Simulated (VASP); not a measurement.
# GdTl in VASP: a series of runs, part 2 of 2

VASP 6.6.1. Earlier steps stand in the parts before.

### Step 4. Single point, LDA, collinear spin, ferromagnetic start (28.29 Å³/atom)

This run uses another cell than the first one, of 28.29 Å³/atom.

File INCAR:

```
PREC = Accurate
ENCUT = 520
EDIFF = 1E-6
ISMEAR = -1
SIGMA = 0.05
LREAL = F
LASPH = T
NELM = 150
ALGO = Normal
ISIF = 2
LWAVE = F
LCHARG = F
ISPIN = 2
MAGMOM = 7 0
LORBIT = 11
LMAXMIX = 6
GGA = CA
NBANDS = 26
```

File KPOINTS:

```
regular mesh
0
Gamma
  10 10 10
```

File POSCAR:

```
GdTl
1.0
    3.8388209824      0.0000000000      0.0000000000
    0.0000000000      3.8388209824      0.0000000000
    0.0000000000      0.0000000000      3.8388209824
Gd Tl
1 1
Direct
    0.0000000000      0.0000000000      0.0000000000
    0.5000000000      0.5000000000      0.5000000000
```

Potentials or basis: VASP PAW PBE potentials, release 64 (Gd, Tl_d).

Command:

```bash
cat potpaw_PBE.64/Gd/POTCAR potpaw_PBE.64/Tl_d/POTCAR > POTCAR
mpirun -np 1 vasp_std > vasp.out
```

OUTCAR:

```text
PREC = Accurate
   ENCUT = 520
   EDIFF = 1E-6
   ISMEAR = -1
   LREAL = F
   LASPH = T
   NELM = 150
   ISIF = 2
   ISPIN = 2
   LORBIT = 11
   GGA = CA

 ion  position               nearest neighbor table
   1  0.000  0.000  0.000-   2 3.32   2 3.32   2 3.32   2 3.32   2 3.32   2 3.32   2 3.32   2 3.32

   2  0.500  0.500  0.500-   1 3.32   1 3.32   1 3.32   1 3.32   1 3.32   1 3.32   1 3.32   1 3.32

  LATTYP: Found a simple cubic cell.
 ALAT       =     3.8388209824

  Lattice vectors:

[... 1608 lines left out ...]

 VOLUME and BASIS-vectors are now :
 -----------------------------------------------------------------------------
  energy-cutoff  :      520.00
  volume of cell :       56.57
      direct lattice vectors                 reciprocal lattice vectors
     3.838820982  0.000000000  0.000000000     0.260496648  0.000000000  0.000000000
     0.000000000  3.838820982  0.000000000     0.000000000  0.260496648  0.000000000
     0.000000000  0.000000000  3.838820982     0.000000000  0.000000000  0.260496648

 POSITION                                       TOTAL-FORCE (eV/Angst)
 -----------------------------------------------------------------------------------
      0.00000      0.00000      0.00000         0.000000      0.000000      0.000000
      1.91941      1.91941      1.91941         0.000000      0.000000      0.000000
 -----------------------------------------------------------------------------------
    total drift:                                0.000000      0.000000     -0.000000

  FREE ENERGIE OF THE ION-ELECTRON SYSTEM (eV)
  ---------------------------------------------------
  free  energy   TOTEN  =       -15.5867515121 eV

  energy  without entropy=      -15.5686576064  energy(sigma->0) =      -15.57770456

 total charge

# of ion       s       p       d       f       tot
--------------------------------------------------
    1        2.033   5.558   0.493   7.099  15.183
    2        1.083   0.661   9.600   0.000  11.344
--------------------------------------------------
tot          3.116   6.219  10.094   7.099  26.527

 magnetization (x)

# of ion       s       p       d       f       tot
--------------------------------------------------
    1       -0.000  -0.054   0.152   6.686   6.783
    2       -0.009  -0.005   0.005   0.000  -0.008
--------------------------------------------------
tot         -0.009  -0.059   0.157   6.686   6.775
```

OSZICAR:

```text
N       E                     dE             d eps       ncg     rms          rms(c)
DAV:   1     0.188363065125E+03    0.18836E+03   -0.12732E+04  8200   0.598E+03
DAV:   2     0.110573100043E+02   -0.17731E+03   -0.15299E+03  7992   0.454E+02
DAV:   3    -0.117635146973E+02   -0.22821E+02   -0.22264E+02  8842   0.131E+02
DAV:   4    -0.138668535003E+02   -0.21033E+01   -0.20821E+01 11414   0.301E+01
[... 11 lines left out ...]
DAV:  16    -0.155869040811E+02    0.26987E-03   -0.15016E-04  8094   0.285E-01    0.648E-01
DAV:  17    -0.155867540247E+02    0.15006E-03   -0.19071E-04  7448   0.331E-01    0.460E-01
DAV:  18    -0.155868006197E+02   -0.46595E-04   -0.18364E-04  8728   0.303E-01    0.265E-01
DAV:  19    -0.155867514196E+02    0.49200E-04   -0.81454E-05  7624   0.199E-01    0.278E-01
DAV:  20    -0.155867515121E+02   -0.92537E-07   -0.62609E-06  8170   0.146E-02
   1 F= -.15586752E+02 E0= -.15577705E+02  d E =-.180939E-01  mag=     7.1580
```

stdout:

```text
POSCAR found type information on POSCAR GdTl
 POSCAR found :  2 types and       2 ions
 scaLAPACK will be used
 -----------------------------------------------------------------------------
|                                                                             |
|                                                                             |
|     You enforced a specific xc type in the INCAR file but a different       |
|     I HOPE YOU KNOW WHAT YOU ARE DOING!                                     |
|                                                                             |
 -----------------------------------------------------------------------------

 LDA part: xc-table for (Slater(with rela. corr.)+CA(PZ))
 , standard interpolation
 POSCAR, INCAR and KPOINTS ok, starting setup
 FFT: planning ... GRIDC
 FFT: planning ... GRID_SOFT
 FFT: planning ... GRID
 WAVECAR not read
 entering main loop
```

It took 1.8 min on 1 thread of Intel Xeon 6975P-C (Granite Rapids), shared host; peak memory 0.28 GiB.

Results:

```
Free energy                                           : -15.5868 eV
Pressure                                              : -4.2 GPa
Net moment                                            : 7.16 μB per cell
Site moments                                          : Gd +6.78; Tl -0.01 μB
Valence electrons inside the program's atomic spheres : Gd 15.18; Tl 11.34
```

Levels at points of the mesh, in eV from the Fermi level:
Spin up:
```csv
k point,band 16,band 17,band 18,band 19,band 20,band 21,band 22,band 23
"(0.00, 0.00, 0.00)",-4.42,-4.37,-0.33,-0.33,3.17,3.17,3.17,3.44
"(0.50, 0.00, 0.00)",-4.39,-4.36,-4.03,-0.17,0.47,0.47,3.34,4.41
"(0.50, 0.50, 0.00)",-4.39,-4.38,-1.10,-1.10,-0.31,2.23,2.23,3.92
"(0.50, 0.50, 0.50)",-4.39,-3.77,-2.49,-2.49,-2.49,4.51,4.51,4.51
```
Spin down:
```
           k point  band 9  band 10  band 11  band 12  band 13  band 14  band 15  band 16
(0.00, 0.00, 0.00)  -11.28    -8.60     0.24     0.24     0.24     0.30     0.30     0.30
(0.50, 0.00, 0.00)  -11.23    -6.52    -3.69     0.25     0.28     0.33     0.33     0.37
(0.50, 0.50, 0.00)  -11.08    -6.25    -0.97    -0.97     0.23     0.28     0.28     0.35
(0.50, 0.50, 0.50)  -11.08    -4.54    -2.19    -2.19    -2.19     0.31     0.31     0.31
```

Caveat: the cell stands under tension; the PAW data sets were made with another functional, which shifts forces and pressure a little; spin-orbit coupling is left out, which moves the levels of the heavy elements; semilocal functionals describe open f shells poorly, which spoils levels, moments and volumes. The state reached can hang on the start; a lower one may exist.

### Step 5. Summary

```tsv
cell	gap on the mesh (eV)	pressure (GPa)	moment (μB)
a = 3.814 Å, 2 atoms, atomic positions A	none	-3.4	7.16
a = 3.814 Å, 2 atoms, atomic positions B	none	-3.5	7.16
a = 3.839 Å, 2 atoms, atomic positions B	none	-4.2	7.16
```

Alike in all rows: task single point; level LDA; potentials or basis VASP PAW PBE potentials, release 64 (Gd, Tl_d); spin collinear, ferromagnetic start; k mesh 10 × 10 × 10; cutoff (eV) 520; smearing fermi-dirac 0.05 eV.

Caveats: the cell stands under tension; the PAW data sets were made with another functional, which shifts forces and pressure a little; spin-orbit coupling is left out, which moves the levels of the heavy elements; semilocal functionals describe open f shells poorly, which spoils levels, moments and volumes.

Absolute energies hang on the potentials; compare differences alone.
